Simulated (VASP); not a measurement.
# RbBH4 (F-43m) in VASP: further runs, part 2 of 2

VASP 6.6.1.

## (3) Relaxation of volume and atoms at fixed shape, PBEsol

This run uses another cell than the first one, of 13.73 Å³/atom.

INCAR

```
SYSTEM = RbBH4
ALGO = Normal
EDIFF = 1E-7
EDIFFG = -0.02
ENCUT = 500
GGA = PS
GGA_COMPAT = .FALSE.
IBRION = 2
ISIF = 8
ISMEAR = 0
LASPH = .TRUE.
LCHARG = .FALSE.
LREAL = .FALSE.
LWAVE = .FALSE.
NELM = 120
NELMIN = 4
NSW = 60
PREC = Accurate
SIGMA = 0.01
```

KPOINTS

```
k-points
0
G
  5 5 5
  0 0 0
```

POSCAR

```
RbBH4
1.0
    0.0000000000      3.4532402200      3.4532402200
    3.4532402200      0.0000000000      3.4532402200
    3.4532402200      3.4532402200      0.0000000000
Rb B H
1 1 4
Direct
    0.0000000000      0.0000000000      0.0000000000
    0.5000000000      0.5000000000      0.5000000000
    0.6024152000      0.6024152000      0.6024152000
    0.1927544000      0.6024152000      0.6024152000
    0.6024152000      0.6024152000      0.1927544000
    0.6024152000      0.1927544000      0.6024152000
```

Potentials or basis: VASP PAW PBE potentials, release 64 (Rb_sv, B, H).

The run is started by

```bash
cat potpaw_PBE.64/Rb_sv/POTCAR potpaw_PBE.64/B/POTCAR potpaw_PBE.64/H/POTCAR > POTCAR
mpirun -np 1 vasp_std > vasp.out
```

OUTCAR:

```text
SYSTEM = RbBH4
   EDIFF = 1E-7
   EDIFFG = -0.02
   ENCUT = 500
   GGA = PS
   IBRION = 2
   ISIF = 8
   ISMEAR = 0
   LASPH = .TRUE.
   LREAL = .FALSE.
   NELM = 120
   NELMIN = 4
   NSW = 60
   PREC = Accurate

 ion  position               nearest neighbor table
   1  0.000  0.000  0.000-   4 2.92   5 2.92   6 2.92   3 2.92   3 2.92   3 2.92   6 2.92   4 2.92
                             6 2.92   5 2.92   4 2.92   5 2.92   2 3.45   2 3.45   2 3.45   2 3.45
   2  0.500  0.500  0.500-   4 1.23   6 1.23   5 1.23   3 1.23   1 3.45   1 3.45   1 3.45   1 3.45
                             1 3.45   1 3.45
   3  0.602  0.602  0.602-   2 1.23   1 2.92   1 2.92   1 2.92
   4  0.193  0.602  0.602-   2 1.23   1 2.92   1 2.92   1 2.92
   5  0.602  0.602  0.193-   2 1.23   1 2.92   1 2.92   1 2.92
   6  0.602  0.193  0.602-   2 1.23   1 2.92   1 2.92   1 2.92

  LATTYP: Found a face centered cubic cell.
 ALAT       =     6.9064804400

  Lattice vectors:

 A1 = (   0.0000000000,   3.4532402200,   3.4532402200)
 A2 = (   3.4532402200,   0.0000000000,   3.4532402200)
 A3 = (   3.4532402200,   3.4532402200,   0.0000000000)

Analysis of symmetry for initial positions (statically):
=====================================================================
[... 157 lines left out ...]

 number of electron      15.9999999 magnetization

 Free energy of the ion-electron system (eV)
  ---------------------------------------------------
  ext. energy  EPLUGINS =         0.00000000
  ---------------------------------------------------
  free energy    TOTEN  =       -23.47597078 eV

  energy without entropy =      -23.47597078  energy(sigma->0) =      -23.47597078

------------------------ aborting loop because EDIFF is reached ----------------------------------------

  FORCE on cell =-STRESS in cart. coord.  units (eV):
  Direction    XX          YY          ZZ          XY          YZ          ZX
  --------------------------------------------------------------------------------------
  -------------------------------------------------------------------------------------
  Total        0.1078677      0.1078677      0.1078677     -0.0000000      0.0000000      0.0000000
  in kB        2.0984171      2.0984171      2.0984171     -0.0000000      0.0000000      0.0000000
  external PRESSURE =       2.0984171 kB  Pullay stress =       0.0000000 kB
[... 147 lines left out ...]
--------------------------------------- Ionic step        5  -------------------------------------------

 number of electron      15.9999998 magnetization

 Free energy of the ion-electron system (eV)
  ---------------------------------------------------
  ext. energy  EPLUGINS =         0.00000000
  ---------------------------------------------------
  free energy    TOTEN  =       -23.48312780 eV

  energy without entropy =      -23.48312780  energy(sigma->0) =      -23.48312780

 E-fermi :  -3.2357     XC(G=0):  -7.4909

 val. band max:       -3.3521251358   @ k =   0.0000   0.0000   0.0000
 cond. band min:       2.5501915755   @ k =   0.4000   0.4000   0.0000
 fundamental gap:      5.9023167113
 Fermi energy:        -3.2357135200

 k-point     1 :       0.0000    0.0000    0.0000
  band No.  band energies     occupation
      1     -26.9474      2.00000
      2     -11.0347      2.00000
      3     -11.0347      2.00000
      4     -11.0347      2.00000
      5      -9.0806      2.00000
      6      -3.3521      2.00000
      7      -3.3521      2.00000
      8      -3.3521      2.00000
      9       2.8499      0.00000
     10       4.1123      0.00000
     11       4.1123      0.00000
     12       4.1123      0.00000
[... 166 lines left out ...]
  FREE ENERGIE OF THE ION-ELECTRON SYSTEM (eV)
  ---------------------------------------------------
  free  energy   TOTEN  =       -23.4831277974 eV

  energy  without entropy=      -23.4831277974  energy(sigma->0) =      -23.48312780

 reached required accuracy - stopping structural energy minimisation
```

OSZICAR:

```text
N       E                     dE             d eps       ncg     rms          rms(c)
DAV:   1     0.600506495222E+02    0.60051E+02   -0.66469E+03   240   0.111E+03
DAV:   2    -0.223268198366E+02   -0.82377E+02   -0.78898E+02   348   0.176E+02
DAV:   3    -0.268677450257E+02   -0.45409E+01   -0.45317E+01   308   0.478E+01
[... 45 lines left out ...]
DAV:   5    -0.234831129524E+02   -0.26569E-04   -0.32642E-05   428   0.407E-02    0.189E-02
DAV:   6    -0.234831276958E+02   -0.14743E-04   -0.11318E-05   288   0.335E-02    0.569E-03
DAV:   7    -0.234831281030E+02   -0.40726E-06   -0.11327E-06   380   0.751E-03    0.197E-03
DAV:   8    -0.234831277233E+02    0.37977E-06   -0.21276E-07   184   0.465E-03    0.549E-04
DAV:   9    -0.234831277974E+02   -0.74135E-07   -0.30158E-08   192   0.169E-03
   5 F= -.23483128E+02 E0= -.23483128E+02  d E =-.307764E-02
```

CONTCAR:

```text
RbBH4
   1.00000000000000
     0.0000000000000000    3.4344399398317784    3.4344399398317784
     3.4344399398317784    0.0000000000000000    3.4344399398317784
     3.4344399398317784    3.4344399398317784    0.0000000000000000
  Rb              B               H
     1     1     4
Direct
     0.0000000000000000    0.0000000000000000    0.0000000000000000
     0.5000000000000000    0.5000000000000000    0.5000000000000000
     0.6038109649027096    0.6038109649027096    0.6038109649027096
     0.1885671052918781    0.6038109649027096    0.6038109649027096
     0.6038109649027096    0.6038109649027096    0.1885671052918781
     0.6038109649027096    0.1885671052918781    0.6038109649027096

  0.00000000E+00  0.00000000E+00  0.00000000E+00
  0.00000000E+00  0.00000000E+00  0.00000000E+00
  0.00000000E+00  0.00000000E+00  0.00000000E+00
  0.00000000E+00  0.00000000E+00  0.00000000E+00
  0.00000000E+00  0.00000000E+00  0.00000000E+00
  0.00000000E+00  0.00000000E+00  0.00000000E+00
```

It took 86 s on 1 thread of AMD EPYC 7R43 (Zen 3), shared host; peak memory 0.18 GiB.

What came out:

```yaml
Free_energy: -23.4831 eV
Relaxed_volume: 13.50 Å³/atom
Relaxed_cell: a = 4.857 Å, b = 4.857 Å, c = 4.857 Å, α = 60.00°, β = 60.00°, γ = 60.00°
Space_group_after_relaxing_to_0.1_Å: F-43m (No. 216)
Energy_gained_by_relaxing: 1.2 meV/atom
Ionic_steps: 5
Pressure_after_relaxing: -0.2 GPa
Largest_force_after_relaxing: 0.007 eV/Å
Band_gap_on_the_k_mesh: 5.90 eV (least direct gap 6.01 eV)
```

Forces on the atoms (eV/Å):
```
Rb   0.000  0.000  0.000
B    0.000  0.000  0.000
H    0.004  0.004  0.004
H    0.004 -0.004 -0.004
H   -0.004 -0.004  0.004
H   -0.004  0.004 -0.004
```

The path:
| step | energy change (eV) | largest force (eV/Å) | pressure (GPa) | volume (Å³) |
| --- | --- | --- | --- | --- |
| 1 | 0.0000 | 0.2142 | 0.21 | 82.36 |
| 2 | -0.0040 | 0.0083 | -0.48 | 82.57 |
| 3 | -0.0041 | 0.0131 | -0.41 | 82.55 |
| 4 | -0.0051 | 0.0117 | -0.35 | 82.17 |
| 5 | -0.0072 | 0.0073 | -0.17 | 81.02 |

Final structure:
```cif
data_structure
_symmetry_space_group_name_H-M 'P 1'
_symmetry_Int_Tables_number 1
_cell_length_a 4.8570
_cell_length_b 4.8570
_cell_length_c 4.8570
_cell_angle_alpha 60.000
_cell_angle_beta 60.000
_cell_angle_gamma 60.000
_cell_volume 81.02
loop_
_atom_site_label
_atom_site_type_symbol
_atom_site_fract_x
_atom_site_fract_y
_atom_site_fract_z
_atom_site_occupancy
Rb1 Rb 0.00000 0.00000 0.00000 1
B1 B 0.50000 0.50000 0.50000 1
H1 H 0.60381 0.60381 0.60381 1
H2 H 0.18857 0.60381 0.60381 1
H3 H 0.60381 0.60381 0.18857 1
H4 H 0.60381 0.18857 0.60381 1
```

Caveat: the PAW data sets were made with another functional, which shifts forces and pressure a little; an odd mesh through Γ misses points on the zone boundary, where band edges can lie.
